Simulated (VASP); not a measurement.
Input and output of a VASP PBE single-point calculation on Li$_{2}$HfO$_{3}$ (strained database structure)

INCAR

```
LASPH = .TRUE.
EDIFF = 1E-7
SIGMA = 0.02
PREC = Accurate
GGA = PE
LCHARG = .FALSE.
NELM = 120
NSW = 0
NBANDS = 26
ENCUT = 520
LREAL = .FALSE.
IBRION = -1
ISIF = 2
ISMEAR = -1
LWAVE = .FALSE.
```

KPOINTS

```
KPOINTS created by Atomic Simulation Environment
0
Gamma
6 6 8
0 0 0
```

KPOINTS_OPT

```
special points
10
Reciprocal
0.0000000000 0.0000000000 0.0000000000 1
-0.2980186351 0.2980186351 0.0000000000 1
-0.7019813649 -0.2980186351 0.0000000000 1
-0.5000000000 -0.5000000000 0.0000000000 1
-0.5000000000 -0.5000000000 0.5000000000 1
-0.7022690074 -0.2977309926 0.5000000000 1
-0.2977309926 0.2977309926 0.5000000000 1
0.0000000000 0.0000000000 0.5000000000 1
-0.5000000000 0.0000000000 0.5000000000 1
0.2708330000 -0.2656250000 0.0000000000 1
```

POSCAR

```
Li Hf O
 1.0000000000000000
     4.7217688286000001   -2.0031652197000001    0.0463502524000000
     4.7937094782000003    2.1673072205000001    0.0463502524000000
    -0.0375284074000000   -0.0006473650000000    3.1932117403000002
 Li  Hf  O
   2   1   3
Cartesian
  6.2332519931266210  0.0897774156396711  1.6594017497577263
  3.2446979062733807  0.0737172201603286  1.6265104953422747
  0.0000000000000000  0.0000000000000000  0.0000000000000000
  8.1510057621214695  0.1525578474030176  1.6734200284885188
  4.7577391534000011  0.0820710003999998  0.0463502524000000
  1.3269441372785331  0.0109367883969828  1.6124922166114821
```

VASP ran with the recommended PBE PAW datasets (34 valence electrons in the cell).

Command

```
mpirun -np 1 vasp_std
```

OSZICAR

```
N       E                     dE             d eps       ncg     rms          rms(c)
DAV:   1     0.209935086173E+03    0.20994E+03   -0.17723E+04  7696   0.137E+03
DAV:   2    -0.350456029418E+02   -0.24498E+03   -0.23359E+03  9208   0.350E+02
DAV:   3    -0.519462757603E+02   -0.16901E+02   -0.16804E+02 12218   0.754E+01
DAV:   4    -0.530310844142E+02   -0.10848E+01   -0.10816E+01 11858   0.154E+01
DAV:   5    -0.530665169102E+02   -0.35432E-01   -0.35431E-01 11096   0.208E+00    0.582E+01
DAV:   6    -0.457083204075E+02    0.73582E+01   -0.24534E+01  8506   0.314E+01    0.492E+01
DAV:   7    -0.456142166620E+02    0.94104E-01   -0.16629E+00 10790   0.768E+00    0.326E+01
DAV:   8    -0.456238279827E+02   -0.96113E-02   -0.37237E-01  9394   0.467E+00    0.111E+01
DAV:   9    -0.455871942575E+02    0.36634E-01   -0.11874E-01  9140   0.235E+00    0.343E+00
DAV:  10    -0.455885415185E+02   -0.13473E-02   -0.79364E-03 10482   0.602E-01    0.201E-01
DAV:  11    -0.455885214486E+02    0.20070E-04   -0.60745E-04  9860   0.164E-01    0.786E-02
DAV:  12    -0.455886996481E+02   -0.17820E-03   -0.19338E-04  8636   0.867E-02    0.665E-02
DAV:  13    -0.455887103357E+02   -0.10688E-04   -0.24561E-05 10618   0.327E-02    0.207E-02
DAV:  14    -0.455887122264E+02   -0.18907E-05   -0.25488E-06  9408   0.960E-03    0.280E-02
DAV:  15    -0.455887130498E+02   -0.82341E-06   -0.15679E-06  8392   0.687E-03    0.150E-03
DAV:  16    -0.455887130482E+02    0.16366E-08   -0.10464E-07  8182   0.249E-03
   1 F= -.45588713E+02 E0= -.45588713E+02  d E =-.784129E-13
       N       E                     dE             ncg
DAV:   1     0.602889289682E+04   -0.11610E+05      520
DAV:   2     0.371874682956E+04   -0.23101E+04      634
DAV:   3     0.355119481832E+04   -0.16755E+03      880
DAV:   4     0.353875090265E+04   -0.12444E+02      792
DAV:   5     0.353840173034E+04   -0.34917E+00      726
DAV:   6     0.353839942277E+04   -0.23076E-02      712
DAV:   7     0.353839937090E+04   -0.51869E-04      750
DAV:   8     0.353839936994E+04   -0.95912E-06      646
DAV:   9     0.353839936990E+04   -0.41496E-07      542
```

From OUTCAR

```
k-points           NKPTS =    148   k-points in BZ     NKDIM =    148   number of bands    NBANDS=     26

   NELECT =      34.0000    total number of electrons

   dimension x,y,z NGX =    40 NGY =   40 NGZ =   24
   dimension x,y,z NGXF=    80 NGYF=   80 NGZF=   48

  energy-cutoff  :      520.00
  volume of cell :       63.35
      direct lattice vectors                 reciprocal lattice vectors
     4.721768829 -2.003165220  0.046350252     0.109248631 -0.241665526  0.001234958
     4.793709478  2.167307221  0.046350252     0.100973725  0.238039191  0.001234958
    -0.037528407 -0.000647365  3.193211740    -0.003051429  0.000052637  0.313128474

 k-points in reciprocal lattice and weights: KPOINTS created by Atomic Simulation Env
   0.00000000  0.00000000  0.00000000       0.003
   0.16666667  0.00000000  0.00000000       0.007
   0.33333333  0.00000000  0.00000000       0.007
   0.50000000  0.00000000  0.00000000       0.003
   0.00000000  0.16666667  0.00000000       0.007
   0.16666667  0.16666667  0.00000000       0.007
   0.33333333  0.16666667  0.00000000       0.007
   0.50000000  0.16666667  0.00000000       0.007
   ...

 E-fermi :   2.2551

 k-point     1 :       0.0000    0.0000    0.0000
  band No.  band energies     occupation
      1     -41.1015      2.00000
      2     -41.0701      2.00000
      3     -27.1146      2.00000
      4     -26.9986      2.00000
      5     -26.7152      2.00000
      6     -15.1582      2.00000
      7     -14.5250      2.00000
      8     -13.5052      2.00000
      9      -2.4427      2.00000
     10      -1.0338      2.00000
     11      -0.9404      2.00000
     12      -0.3589      2.00000
     13       0.1517      2.00000
     14       0.5654      2.00000
     15       1.4363      2.00000
     16       1.4589      2.00000
     17       1.6200      2.00000
     18       6.1559      0.00000
     19       7.3966      0.00000
     20       7.6699      0.00000
     21       7.9386      0.00000
     22      10.3613      0.00000
     23      12.7224      0.00000
     24      12.7658      0.00000
     25      14.0551      0.00000
     26      14.5193      0.00000

 k-point     2 :       0.1667    0.0000    0.0000
  band No.  band energies     occupation
      1     -41.0993      2.00000
      2     -41.0721      2.00000
      3     -27.1147      2.00000
      4     -27.0317      2.00000
      5     -26.7143      2.00000
      6     -15.0416      2.00000
      7     -14.4031      2.00000
      8     -13.5543      2.00000
      9      -2.3474      2.00000
     10      -1.2629      2.00000
     11      -1.0582      2.00000
     12      -0.6985      2.00000
     13       0.5500      2.00000
     14       0.5764      2.00000
     15       0.9151      2.00000
     16       1.3462      2.00000
     17       1.3995      2.00000
     18       6.3123      0.00000
     19       7.8175      0.00000
     20       7.9471      0.00000
     21       8.3420      0.00000
     22      10.8836      0.00000
     23      12.6125      0.00000
     24      12.7095      0.00000
     25      13.3237      0.00000
     26      14.1890      0.00000

 k-point     3 :       0.3333    0.0000    0.0000
  band No.  band energies     occupation
      1     -41.0934      2.00000
      2     -41.0776      2.00000
      3     -27.1174      2.00000
      4     -27.0938      2.00000
      5     -26.7126      2.00000
      6     -14.8718      2.00000
      7     -14.0580      2.00000
      8     -13.6582      2.00000
      9      -2.2236      2.00000
     10      -1.8134      2.00000
     11      -1.3933      2.00000
     12      -1.1035      2.00000
     13       0.1170      2.00000
     14       0.4554      2.00000
     15       1.1077      2.00000
     16       1.2247      2.00000
     17       1.3875      2.00000
     18       6.6099      0.00000
     19       8.6282      0.00000
     20       8.6690      0.00000
     21       9.1009      0.00000
     22      10.8434      0.00000
     23      11.4620      0.00000
     24      12.7028      0.00000
     25      13.5534      0.00000
     26      14.1055      0.00000

 k-point     4 :       0.5000    0.0000    0.0000
  band No.  band energies     occupation
      1     -41.0857      2.00000
      2     -41.0852      2.00000
      3     -27.1340      2.00000
      4     -27.1090      2.00000
      5     -26.7118      2.00000
      6     -14.8077      2.00000
      7     -13.8416      2.00000
      8     -13.7137      2.00000
      9      -2.4256      2.00000
     10      -2.1656      2.00000
     11      -1.3328      2.00000
     12      -1.1246      2.00000
     13      -0.2104      2.00000
     14       0.3812      2.00000
     15       1.0780      2.00000
     16       1.2057      2.00000
     17       1.6420      2.00000
     18       6.7526      0.00000
     19       9.1113      0.00000
     20       9.3452      0.00000
     21       9.6966      0.00000
     22       9.9838      0.00000
     23      10.7965      0.00000
     24      12.7129      0.00000
     25      14.0366      0.00000
     26      14.0398      0.00000

 k-point     5 :       0.0000    0.1667    0.0000
  band No.  band energies     occupation
      1     -41.0996      2.00000
      2     -41.0718      2.00000
      3     -27.1144      2.00000
      4     -27.0317      2.00000
      5     -26.7144      2.00000
      6     -15.0495      2.00000
      7     -14.4048      2.00000
      8     -13.5422      2.00000
      9      -2.3584      2.00000
     10      -1.2423      2.00000
     11      -1.0518      2.00000
     12      -0.7113      2.00000
     13       0.5154      2.00000
     14       0.5494      2.00000
     15       0.9033      2.00000
     16       1.3374      2.00000
     17       1.4778      2.00000
     18       6.3003      0.00000
     19       7.8182      0.00000
     20       8.0709      0.00000
     21       8.2169      0.00000
     22      10.8739      0.00000
     23      12.4620      0.00000
     24      12.7065      0.00000
     25      13.5003      0.00000
     26      14.1160      0.00000

 k-point     6 :       0.1667    0.1667    0.0000
  band No.  band energies     occupation
      1     -41.1004      2.00000
      2     -41.0712      2.00000
      3     -27.1153      2.00000
      4     -26.9987      2.00000
      5     -26.7151      2.00000
      6     -15.1313      2.00000
      7     -14.5039      2.00000
      8     -13.5687      2.00000
      9      -2.2647      2.00000
     10      -1.0944      2.00000
     11      -0.9801      2.00000
     12      -0.2577      2.00000
     13       0.1474      2.00000
     14       0.6343      2.00000
     15       1.2335      2.00000
     16       1.4615      2.00000
     17       1.4761      2.00000
     18       6.3113      0.00000
     19       7.3911      0.00000
     20       7.7305      0.00000
     21       8.0752      0.00000
     22      10.2848      0.00000
     23      12.2554      0.00000
     24      12.7069      0.00000
     25      14.2339      0.00000
     26      14.5411      0.00000

 k-point     7 :       0.3333    0.1667    0.0000
  band No.  band energies     occupation
      1     -41.0971      2.00000
      2     -41.0742      2.00000
      3     -27.1158      2.00000
      4     -27.0318      2.00000
      5     -26.7143      2.00000
      6     -14.9821      2.00000
      7     -14.3777      2.00000
      8     -13.6634      2.00000
      9      -2.0686      2.00000
     10      -1.1993      2.00000
     11      -1.1464      2.00000
     12      -0.6761      2.00000
     13       0.4769      2.00000
     14       0.6338      2.00000
     15       0.8608      2.00000
     16       1.0404      2.00000
     17       1.3905      2.00000
     18       6.5343      0.00000
     19       7.8096      0.00000
     20       7.9720      0.00000
     21       8.6499      0.00000
     22      10.6246      0.00000
     23      11.8619      0.00000
     24      12.6894      0.00000
     25      13.3969      0.00000
     26      14.2085      0.00000

 k-point     8 :       0.5000    0.1667    0.0000
  band No.  band energies     occupation
      1     -41.0907      2.00000
      2     -41.0803      2.00000
      3     -27.1180      2.00000
      4     -27.0940      2.00000
      5     -26.7126      2.00000
      6     -14.8165      2.00000
      7     -14.0533      2.00000
      8     -13.7335      2.00000
      9      -2.0450      2.00000
     10      -1.8396      2.00000
     11      -1.2034      2.00000
     12      -1.1569      2.00000
     13      -0.1561      2.00000
     14       0.4882      2.00000
     15       0.8628      2.00000
     16       1.2707      2.00000
     17       1.5045      2.00000
     18       6.7364      0.00000
     19       8.6648      0.00000
     20       8.7186      0.00000
     21       9.3642      0.00000
     22      10.2814      0.00000
     23      11.2578      0.00000
     24      12.6783      0.00000
     25      13.6157      0.00000
     26      13.7102      0.00000

 ...

  Total        0.9111019      0.9343921      0.8021014     -1.2335701      0.0032617      0.0032677
  in kB       23.0432354     23.6322821     20.2864376    -31.1989753      0.0824944      0.0826444
  external PRESSURE =      22.3206517 kB  Pullay stress =       0.0000000 kB

 POSITION                                       TOTAL-FORCE (eV/Angst)
 -----------------------------------------------------------------------------------
      6.23325      0.08978      1.65940        -0.035275     -0.003465     -0.000257
      3.24470      0.07372      1.62651         0.035275      0.003465      0.000257
      0.00000      0.00000      0.00000         0.000000     -0.000000     -0.000000
      8.15101      0.15256      1.67342        -0.053748     -0.003208     -0.000846
      4.75774      0.08207      0.04635        -0.000000     -0.000000     -0.000000
      1.32694      0.01094      1.61249         0.053748      0.003208      0.000846
 -----------------------------------------------------------------------------------
    total drift:                                0.000000      0.000000      0.000000

  FREE ENERGIE OF THE ION-ELECTRON SYSTEM (eV)
  ---------------------------------------------------
  free  energy   TOTEN  =       -45.5887130482 eV

  energy  without entropy=      -45.5887130482  energy(sigma->0) =      -45.58871305
```

```
gap between bands v and c : 4.06 eV
least direct gap          : 4.54 eV
pressure                  : 2.2 GPa
largest force             : 0.05 eV/Å
```

Band v is the last that the valence electrons fill when counted band by band, and c is the next.

The run took about 3.6 min on one core of a shared host (Intel Xeon Platinum 8488C) and held 0.44 GiB at most.
